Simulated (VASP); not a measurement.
# Si (P6/mmm) in VASP: a series of runs

Runs on Si. Level: r2SCAN. Tasks: single point.

All numbers are computed with VASP 6.6.1; they aren't measurements. Logs are shortened: lines on timing, memory, paths and dates and some standing lists are left out, and cuts for length are marked.

### Step 1. The crystal as given

The structure is hexagonal, space group P6/mmm (No. 191). The conventional cell has a = 2.621 Å, b = 2.621 Å, c = 2.466 Å, α = 90.00°, β = 90.00°, γ = 120.00°. Si (site symmetry 6/mmm) has 8 Si at 2.47 to 2.62 Å as nearest neighbours.

This isn't the form of Si at room conditions, which is diamond.

### Step 2. Single point, r2SCAN

The input, POSCAR:

```
Si
1.0
    2.6205428149      0.0000000000      0.0000000000
   -1.3102714075      2.2694566494      0.0000000000
    0.0000000000      0.0000000000      2.4663543900
Si
1
Direct
    0.0000000000      0.0000000000      0.0000000000
```

The input, INCAR.step1:

```
SYSTEM = Si
ALGO = Normal ; EDIFF = 1E-4
ENCUT = 520 ; GGA = PE
ISMEAR = 0 ; LASPH = .True.
LCHARG = .False. ; LREAL = .False.
LWAVE = .True. ; NBANDS = 8
NELM = 100 ; PREC = Accurate
SIGMA = 0.15
```

The input, INCAR.step2:

```
SYSTEM = Si
ALGO = Normal ; EDIFF = 1E-7
ENCUT = 520 ; ISIF = 2
ISMEAR = 0 ; ISTART = 1
LASPH = .True. ; LCHARG = .False.
LMIXTAU = .True. ; LREAL = .False.
LWAVE = .False. ; METAGGA = R2SCAN
NBANDS = 8 ; NELM = 100
PREC = Accurate ; SIGMA = 0.15
```

The input, KPOINTS:

```
k-points
0
Gamma
  24 24 20
  0 0 0
```

Potentials or basis: VASP PAW PBE potentials, release 64 (Si).

Launch:

```
$ cat potpaw_PBE.64/Si/POTCAR > POTCAR
$ cp INCAR.step1 INCAR
$ mpirun -np 1 vasp_std > vasp.out
$ cp INCAR.step2 INCAR
$ mpirun -np 1 vasp_std > vasp.out
```

OUTCAR:

```text
SYSTEM = Si
   EDIFF = 1E-7
   ENCUT = 520
   ISIF = 2
   ISMEAR = 0
   ISTART = 1
   LASPH = .True.
   LREAL = .False.
   METAGGA = R2SCAN
   NELM = 100
   PREC = Accurate

 ion  position               nearest neighbor table
   1  0.000  0.000  0.000-

  LATTYP: Found a hexagonal cell.
 ALAT       =     2.6205428149
 C/A-ratio  =     0.9411616463

  Lattice vectors:

 A1 = (   2.6205428149,   0.0000000000,   0.0000000000)
 A2 = (  -1.3102714075,   2.2694566494,   0.0000000000)
 A3 = (   0.0000000000,   0.0000000000,   2.4663543900)

Analysis of symmetry for initial positions (statically):
=====================================================================
 Subroutine PRICEL returns:
 Original cell was already a primitive cell.

 Routine SETGRP: Setting up the symmetry group for a
 hexagonal supercell.

 Subroutine GETGRP returns: Found 24 space group operations
 (whereof 24 operations were pure point group operations)
 out of a pool of 24 trial point group operations.

The static configuration has the point symmetry D_6h.

Analysis of symmetry for dynamics (positions and initial velocities):
=====================================================================
 Subroutine PRICEL returns:
 Original cell was already a primitive cell.

 Routine SETGRP: Setting up the symmetry group for a
 hexagonal supercell.

 Subroutine GETGRP returns: Found 24 space group operations
 (whereof 24 operations were pure point group operations)
 out of a pool of 24 trial point group operations.

The dynamic configuration has the point symmetry D_6h.

 Subroutine INISYM returns: Found 24 space group operations
 (whereof 24 operations are pure point group operations),
 and found     1 'primitive' translations

----------------------------------------------------------------------------------------

                                     Primitive cell

  volume of cell :      14.6679

  direct lattice vectors                    reciprocal lattice vectors
     2.620542815  0.000000000  0.000000000     0.381600329  0.220317053  0.000000000
    -1.310271407  2.269456649  0.000000000     0.000000000  0.440634105  0.000000000
     0.000000000  0.000000000  2.466354390     0.000000000  0.000000000  0.405456736

  length of vectors
     2.620542815  2.620542815  2.466354390     0.440634105  0.440634105  0.405456736

  position of ions in fractional coordinates (direct lattice)
     0.000000000  0.000000000  0.000000000

  ion indices of the primitive-cell ions
   primitive index   ion index
[... 72 lines left out ...]
   NELM   =    100;   NELMIN=  2; NELMDL=  0     # of ELM steps
   EDIFF  = 0.1E-06   stopping-criterion for ELM
   LREAL  =      F    real-space projection
   EDIFFG = 0.1E-05   stopping-criterion for IOM
   NSW    =      0    number of steps for IOM
   IBRION =     -1    ionic relax: 0-MD 1-quasi-New 2-CG
   NFREE  =      0    steps in history (QN), initial steepest desc. (CG)
   ISIF   =      2    stress and relaxation
   ISYM   =      2    0-nonsym 1-usesym 2-fastsym
   POTIM  = 0.5000    time-step for ionic-motion
   TEBEG  =    0.0;   TEEND  =   0.0 temperature during run
   PSTRESS=    0.0 pullay stress
   NELECT =       4.0000    total number of electrons
   NUPDOWN=      -1.0000    fix difference up-down
   EMIN   =  10.00;   EMAX   =-10.00  energy-range for DOS
   EFERMI =   0.00;   METHOD = LEGACY
   ISMEAR =     0;   SIGMA  =   0.15  broadening in eV -4-tet -1-fermi 0-gaus
   EFERMI_NEDOS =   21; number of points for ismear=-14 and -15
   IALGO  =     38    algorithm
   IMIX   =      4    mixing-type and parameters
     AMIX     =   0.40;   BMIX     =  1.00
     AMIX_MAG =   1.60;   BMIX_MAG =  1.00
  volume/ion in A,a.u.               =      14.67        98.98
  Fermi-wavevector in a.u.,A,eV,Ry     =   1.061627  2.006184 15.334472  1.127052
  Thomas-Fermi vector in A             =   2.197050
   LORBIT       =      0    0 simple, 1 ext, 2 COOP (PROOUT), +10 PAW based schemes
   METAGGA = R2SCAN    functional components
   LHFCALC =     F    Hartree Fock is set to
   AEXX    =    0.0000 exact exchange contribution
   IVDW    =     0    specifies the selected vdW correction
   LEPSILON=     F    determine dielectric tensor
   LRPA    =     F    only Hartree local field effects (RPA)
 non-spin polarized calculation
 Gauss-broadening in eV      SIGMA  =   0.15
  energy-cutoff  :      520.00
  volume of cell :       14.67
 maximum number of plane-waves:       411
 NGX is ok and might be reduce to    20
   NGX =  9   NGY =  9   NGZ =  9

 number of electron       4.0000000 magnetization

 Free energy of the ion-electron system (eV)
  ---------------------------------------------------
  ext. energy  EPLUGINS =         0.00000000
  ---------------------------------------------------
  free energy    TOTEN  =        -8.32771183 eV

  energy without entropy =       -8.32337437  energy(sigma->0) =       -8.32554310

 E-fermi :   9.7482     XC(G=0): -11.6672

 val. band max:        9.7403038147   @ k =   0.2500   0.0417   0.2500
 cond. band min:       9.7495670014   @ k =   0.4167   0.1667   0.0000
 fundamental gap:      0.0092631867
 Fermi energy:         9.7482329747

 k-point     1 :       0.0000    0.0000    0.0000
  band No.  band energies     occupation
      1      -5.2095      2.00000
      2      17.5844      0.00000
      3      18.1428      0.00000
      4      20.7831      0.00000
      5      20.7831      0.00000
      6      22.7314      0.00000
      7      22.7314      0.00000
      8      28.4570      0.00000
[... 243 lines left out ...]
 k-point    24 :       0.4583    0.0417    0.0000
  band No.  band energies     occupation
      1       1.4380      2.00000
      2       2.8621      2.00000
      3      14.1710      0.00000
      4      17.6715      0.00000
      5      23.3524      0.00000
      6      25.8329      0.00000
      7      27.9174      0.00000
      8      30.2823      0.00000

 [... further k-points ...]
[... 5 lines left out ...]
  --------------------------------------------------------------------------------------
  -------------------------------------------------------------------------------------
  Total        0.1806987      0.1806987      0.1717858     -0.0000000     -0.0000000      0.0000000
  in kB       19.7377185     19.7377185     18.7641684     -0.0000000     -0.0000000      0.0000000
  external PRESSURE =      19.4132018 kB  Pullay stress =       0.0000000 kB

 VOLUME and BASIS-vectors are now :
 -----------------------------------------------------------------------------
  energy-cutoff  :      520.00
  volume of cell :       14.67
      direct lattice vectors                 reciprocal lattice vectors
     2.620542815  0.000000000  0.000000000     0.381600329  0.220317053  0.000000000
    -1.310271407  2.269456649  0.000000000     0.000000000  0.440634105  0.000000000
     0.000000000  0.000000000  2.466354390     0.000000000  0.000000000  0.405456736

 POSITION                                       TOTAL-FORCE (eV/Angst)
 -----------------------------------------------------------------------------------
      0.00000      0.00000      0.00000         0.000000      0.000000      0.000000
 -----------------------------------------------------------------------------------
    total drift:                               -0.000000     -0.000000      0.000000

  FREE ENERGIE OF THE ION-ELECTRON SYSTEM (eV)
  ---------------------------------------------------
  free  energy   TOTEN  =        -8.3277118315 eV

  energy  without entropy=       -8.3233743714  energy(sigma->0) =       -8.32554310
```

Run time: 5.6 min. Hardware: 1 thread of AMD EPYC 7R43 (Zen 3), shared host; peak memory 0.13 GiB.

Results:

- Free energy: -8.3277 eV
- Pressure: 1.9 GPa
- Band gap on the k mesh: none (metal or under the smearing width)

Stress tensor (GPa, compression positive):
```
1.97 0.00 0.00
0.00 1.97 0.00
0.00 0.00 1.88
```

Caveat: the PAW data sets were made with another functional, which shifts forces and pressure a little.

### Step 3. Single point, r2SCAN

POSCAR is that of step 2.

The input, INCAR.step1:

```
SYSTEM = Si
ALGO = Normal
EDIFF = 1E-4
ENCUT = 520
GGA = PE
ISMEAR = 0
LASPH = .TRUE.
LCHARG = .FALSE.
LREAL = .FALSE.
LWAVE = .TRUE.
NBANDS = 8
NELM = 80
PREC = Accurate
SIGMA = 0.15
```

The input, INCAR.step2:

```
SYSTEM = Si
ALGO = Normal
EDIFF = 1E-6
ENCUT = 520
ISIF = 2
ISMEAR = 0
ISTART = 1
LASPH = .TRUE.
LCHARG = .FALSE.
LMIXTAU = .TRUE.
LREAL = .FALSE.
LWAVE = .FALSE.
METAGGA = R2SCAN
NBANDS = 8
NELM = 80
PREC = Accurate
SIGMA = 0.15
```

The input, KPOINTS:

```
k-points
0
G
  24 24 22
  0 0 0
```

Potentials or basis: VASP PAW PBE potentials, release 64 (Si).

Launch:

```
$ cat potpaw_PBE.64/Si/POTCAR > POTCAR
$ cp INCAR.step1 INCAR
$ mpirun -np 1 vasp_std > vasp.out
$ cp INCAR.step2 INCAR
$ mpirun -np 1 vasp_std > vasp.out
```

It took 5.3 min on 1 thread of AMD EPYC 7R43 (Zen 3), shared host; peak memory 0.14 GiB.

It converged, with:

```
Free energy            : -8.3274 eV
Pressure               : 2.0 GPa
Band gap on the k mesh : none (metal or under the smearing width)
```

Stress tensor (GPa, compression positive):
```
2.11 0.00 0.00
0.00 2.11 0.00
0.00 0.00 1.82
```

Levels at points of the mesh, in eV from the Fermi level:
| k point | band 1 | band 2 | band 3 | band 4 | band 5 | band 6 | band 7 |
| --- | --- | --- | --- | --- | --- | --- | --- |
| (0.00, 0.00, 0.00) | -14.96 | 7.83 | 8.39 | 11.03 | 11.03 | 12.98 | 12.98 |
| (0.50, 0.00, 0.00) | -8.04 | -7.26 | 5.46 | 6.83 | 13.68 | 15.92 | 18.27 |
| (0.00, 0.00, 0.50) | -9.81 | -7.63 | 15.02 | 15.02 | 15.86 | 15.86 | 17.37 |
| (0.50, 0.00, 0.50) | -3.26 | -2.34 | -1.89 | 1.70 | 9.41 | 13.09 | 13.23 |

Caveat: the PAW data sets were made with another functional, which shifts forces and pressure a little.
